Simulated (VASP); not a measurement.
# SiO2 in VASP: further runs, part 2 of 2

VASP 6.6.1. The steps go on from the part before.

### 5 Single point, HSE06 (biaxial xy strain +4.0%)

The input, POSCAR:

```
SiO2
1.0
    4.3443920000      0.0000000000      0.0000000000
    0.0000000000      4.3443920000      0.0000000000
    0.0000000000      0.0000000000      2.6652000000
Si O
2 4
Direct
    0.0000000000      0.0000000000      0.0000000000
    0.5000000000      0.5000000000      0.5000000000
    0.3104295692      0.3104295692      0.0000000000
    0.1895704308      0.8104295692      0.5000000000
    0.6895704308      0.6895704308      0.0000000000
    0.8104295692      0.1895704308      0.5000000000
```

The input, INCAR.step1:

```
SYSTEM = SiO2
PREC = Accurate ; ENCUT = 520
EDIFF = 1E-5 ; ISMEAR = 0
SIGMA = 0.01 ; LREAL = .FALSE.
LASPH = .TRUE. ; NELM = 80
ALGO = Normal ; ISIF = 2
LWAVE = .TRUE. ; LCHARG = .FALSE.
GGA = PE ; NBANDS = 25
LUSENCCL = .FALSE.
```

The input, INCAR.step2:

```
SYSTEM = SiO2
PREC = Accurate ; ENCUT = 520
EDIFF = 1E-6 ; ISMEAR = 0
SIGMA = 0.01 ; LREAL = .FALSE.
LASPH = .TRUE. ; NELM = 80
ALGO = Normal ; ISIF = 2
LWAVE = .FALSE. ; LCHARG = .FALSE.
GGA = PE ; LHFCALC = .TRUE.
HFSCREEN = 0.2079 ; PRECFOCK = Fast
ISTART = 1 ; NBANDS = 25
LUSENCCL = .FALSE.
```

The input, KPOINTS:

```
regular mesh
0
G
  4 4 6
  0 0 0
```

Potentials or basis: VASP PAW PBE potentials, release 64 (Si, O).

Run with:

```console
$ cat potpaw_PBE.64/Si/POTCAR potpaw_PBE.64/O/POTCAR > POTCAR
$ cp INCAR.step1 INCAR
$ mpirun -np 1 vasp_std > vasp.out
$ cp INCAR.step2 INCAR
$ mpirun -np 1 vasp_std > vasp.out
```

OUTCAR:

```text
SYSTEM = SiO2
   PREC = Accurate
   ENCUT = 520
   EDIFF = 1E-6
   ISMEAR = 0
   LREAL = .FALSE.
   LASPH = .TRUE.
   NELM = 80
   ISIF = 2
   GGA = PE
   LHFCALC = .TRUE.
   HFSCREEN = 0.2079
   PRECFOCK = Fast
   ISTART = 1

 ion  position               nearest neighbor table
   1  0.000  0.000  0.000-   4 1.77   6 1.77   4 1.77   6 1.77   5 1.91   3 1.91
   2  0.500  0.500  0.500-   3 1.77   5 1.77   3 1.77   5 1.77   4 1.91   6 1.91
   3  0.310  0.310  0.000-   2 1.77   2 1.77   1 1.91
   4  0.190  0.810  0.500-   1 1.77   1 1.77   2 1.91
   5  0.690  0.690  0.000-   2 1.77   2 1.77   1 1.91
   6  0.810  0.190  0.500-   1 1.77   1 1.77   2 1.91

  LATTYP: Found a simple tetragonal cell.
 ALAT       =     4.3443920000
 C/A-ratio  =     0.6134805515

  Lattice vectors:

 A1 = (   4.3443920000,   0.0000000000,   0.0000000000)
 A2 = (   0.0000000000,   4.3443920000,   0.0000000000)
 A3 = (   0.0000000000,   0.0000000000,   2.6652000000)

Analysis of symmetry for initial positions (statically):
=====================================================================
 Subroutine PRICEL returns:
 Original cell was already a primitive cell.

 Routine SETGRP: Setting up the symmetry group for a
 simple tetragonal supercell.

 Subroutine GETGRP returns: Found 16 space group operations
 (whereof  8 operations were pure point group operations)
 out of a pool of 16 trial point group operations.

The static configuration has the point symmetry D_2h.
 The point group associated with its full space group is D_4h.

Analysis of symmetry for dynamics (positions and initial velocities):
=====================================================================
 Subroutine PRICEL returns:
 Original cell was already a primitive cell.

 Routine SETGRP: Setting up the symmetry group for a
 simple tetragonal supercell.

 Subroutine GETGRP returns: Found 16 space group operations
[... 138 lines left out ...]
   PRECFOCK=fast      Normal, Fast or Accurate (Low or Medium for compatibility)
   ENCUT4O =  -1.0   cutoff for four orbital integrals eV
   NKREDX  =     1    reduce k-point grid by
   NKREDY  =     1    reduce k-point grid by
   NKREDZ  =     1    reduce k-point grid by
   AEXX    =    0.2500 exact exchange contribution
   HFSCREEN=    0.2079 screening length (either q_TF or 0.3 A-1)
   HFSCREENC=   0.2079 screening length for correlation (either q_TF or 0.3 A-1)
   ENCUTFOCK=  -1.0 apply spherical cutoff to Coloumb kernel
   IVDW    =     0    specifies the selected vdW correction
   LEPSILON=     F    determine dielectric tensor
   LRPA    =     F    only Hartree local field effects (RPA)
 non-spin polarized calculation
 Gauss-broadening in eV      SIGMA  =   0.01
  energy-cutoff  :      520.00
  volume of cell :       50.30
 maximum number of plane-waves:      1392
  NGX = 20; NGY = 20; NGZ = 12

 number of electron      31.9999980 magnetization

 Free energy of the ion-electron system (eV)
  ---------------------------------------------------
  ext. energy  EPLUGINS =         0.00000000
  ---------------------------------------------------
  free energy    TOTEN  =       -57.04293305 eV

  energy without entropy =      -57.04293305  energy(sigma->0) =      -57.04293305

 E-fermi :   5.7288     XC(G=0):  -9.6980

 val. band max:        5.6782275330   @ k =   0.0000   0.0000   0.0000
 cond. band min:      12.3400045742   @ k =   0.0000   0.0000   0.0000
 fundamental gap:      6.6617770412
 Fermi energy:         5.7288438203

 k-point     1 :       0.0000    0.0000    0.0000
  band No.  band energies     occupation
      1     -17.7296      2.00000
      2     -14.3896      2.00000
      3     -14.3117      2.00000
      4     -14.3117      2.00000
      5      -4.8905      2.00000
      6      -0.5623      2.00000
[... 661 lines left out ...]
     24      21.6510      0.00000
     25      23.3835      0.00000

------------------------ aborting loop because EDIFF is reached ----------------------------------------

  FORCE on cell =-STRESS in cart. coord.  units (eV):
  Direction    XX          YY          ZZ          XY          YZ          ZX
  --------------------------------------------------------------------------------------
  -------------------------------------------------------------------------------------
  Total       -6.4052576     -6.4052576     -4.3638810     -0.0000000      0.0000000      0.0000000
  in kB     -204.0137153   -204.0137153   -138.9938759     -0.0000000      0.0000000      0.0000000
  external PRESSURE =    -182.3404355 kB  Pullay stress =       0.0000000 kB

 VOLUME and BASIS-vectors are now :
 -----------------------------------------------------------------------------
  energy-cutoff  :      520.00
  volume of cell :       50.30
      direct lattice vectors                 reciprocal lattice vectors
     4.344392000  0.000000000  0.000000000     0.230181807  0.000000000  0.000000000
     0.000000000  4.344392000  0.000000000     0.000000000  0.230181807  0.000000000
     0.000000000  0.000000000  2.665200000     0.000000000  0.000000000  0.375206363

 POSITION                                       TOTAL-FORCE (eV/Angst)
 -----------------------------------------------------------------------------------
      0.00000      0.00000      0.00000         0.000000      0.000000      0.000000
      2.17220      2.17220      1.33260         0.000000      0.000000      0.000000
      1.34863      1.34863      0.00000         0.137564      0.137564      0.000000
      0.82357      3.52082      1.33260        -0.137564      0.137564      0.000000
      2.99576      2.99576      0.00000        -0.137564     -0.137564     -0.000000
      3.52082      0.82357      1.33260         0.137564     -0.137564      0.000000
 -----------------------------------------------------------------------------------
    total drift:                               -0.000019      0.000013     -0.000098

  FREE ENERGIE OF THE ION-ELECTRON SYSTEM (eV)
  ---------------------------------------------------
  free  energy   TOTEN  =       -57.0429330530 eV

  energy  without entropy=      -57.0429330530  energy(sigma->0) =      -57.04293305
```

Wall time 6.1 min (1 × NVIDIA H100 80GB with 1 thread of AMD EPYC 7R13 (Zen 3), shared host); peak memory 1.2 GiB.

What came out:

* Free energy: -57.0429 eV
* Pressure: -18.2 GPa
* Largest force: 0.195 eV/Å
* Band gap on the k mesh: 6.66 eV

Forces in eV/Å, atoms in the order of the input:
```
Si   0.000  0.000  0.000
Si   0.000  0.000  0.000
O    0.138  0.138  0.000
O   -0.138  0.138  0.000
O   -0.138 -0.138  0.000
O    0.138 -0.138  0.000
```

Stress tensor (GPa, compression positive):
```
-20.40   0.00   0.00
  0.00 -20.40   0.00
  0.00   0.00 -13.90
```

Levels at points of the mesh, in eV from the valence-band top:
| k point | band 12 | band 13 | band 14 | band 15 | band 16 | band 17 | band 18 | band 19 | band 20 | band 21 |
| --- | --- | --- | --- | --- | --- | --- | --- | --- | --- | --- |
| (0.00, 0.00, 0.00) | -2.65 | -2.32 | -0.72 | -0.72 | 0.00 | 6.66 | 8.93 | 10.59 | 10.59 | 13.21 |
| (0.50, 0.00, 0.00) | -3.52 | -2.31 | -2.31 | -1.06 | -1.06 | 9.19 | 9.19 | 11.21 | 11.21 | 12.39 |
| (0.50, 0.50, 0.00) | -2.75 | -2.21 | -2.21 | -2.19 | -2.19 | 8.93 | 8.93 | 11.96 | 11.96 | 14.09 |
| (0.00, 0.00, 0.50) | -4.11 | -2.64 | -2.64 | -2.58 | -2.58 | 10.43 | 10.43 | 13.52 | 13.52 | 14.38 |
| (0.50, 0.00, 0.50) | -3.53 | -2.11 | -2.11 | -1.61 | -1.61 | 10.32 | 10.32 | 10.92 | 10.92 | 14.08 |
| (0.50, 0.50, 0.50) | -4.02 | -1.83 | -1.83 | -1.42 | -1.42 | 8.66 | 8.66 | 12.25 | 12.25 | 13.80 |

Caveat: the cell differs from its parent crystal (biaxial xy strain +4.0%); the stress differs along the axes, from -20 to -14 GPa; the PAW data sets were made with another functional, which shifts forces and pressure a little.

### 6 Overview

| level | cell | grid for exact exchange (PRECFOCK) | share of exact exchange | screening parameter | gap on the mesh (eV) | pressure (GPa) | largest force (eV/Å) |
| --- | --- | --- | --- | --- | --- | --- | --- |
| PBE | a = 4.261, b = 4.177, c = 2.665 Å, 6 atoms, uniaxial x strain +2.0% | - | - | - | 5.34 | 5.5 | 0.02 |
| HSE06 | a = 4.094, b = 4.094, c = 2.612 Å, 6 atoms, strain -2.0% | Fast | 0.25 | 0.2079 1/Å | 8.83 | 21.7 | 0.12 |
| HSE06 | a = 4.240, b = 4.240, c = 2.705 Å, 6 atoms, strain +1.5% | Fast | 0.25 | 0.2079 1/Å | 6.94 | -13.7 | 0.13 |
| HSE06 | a = 4.344, b = 4.344, c = 2.665 Å, 6 atoms, biaxial xy strain +4.0% | Fast | 0.25 | 0.2079 1/Å | 6.66 | -18.2 | 0.19 |

Alike in all rows: task single point; potentials or basis VASP PAW PBE potentials, release 64 (Si, O); no spin polarisation; k mesh 4 × 4 × 6; cutoff (eV) 520; smearing gaussian 0.01 eV.

Caveats: the PAW data sets were made with another functional, which shifts forces and pressure a little (at least some runs); the stress differs along the axes, from 2 to 9 GPa (at least some runs); the stress differs along the axes, from 20 to 26 GPa (at least some runs); the cell stands under tension (at least some runs); the stress differs along the axes, from -20 to -14 GPa (at least some runs).

Absolute energies hang on the potentials; compare differences alone.
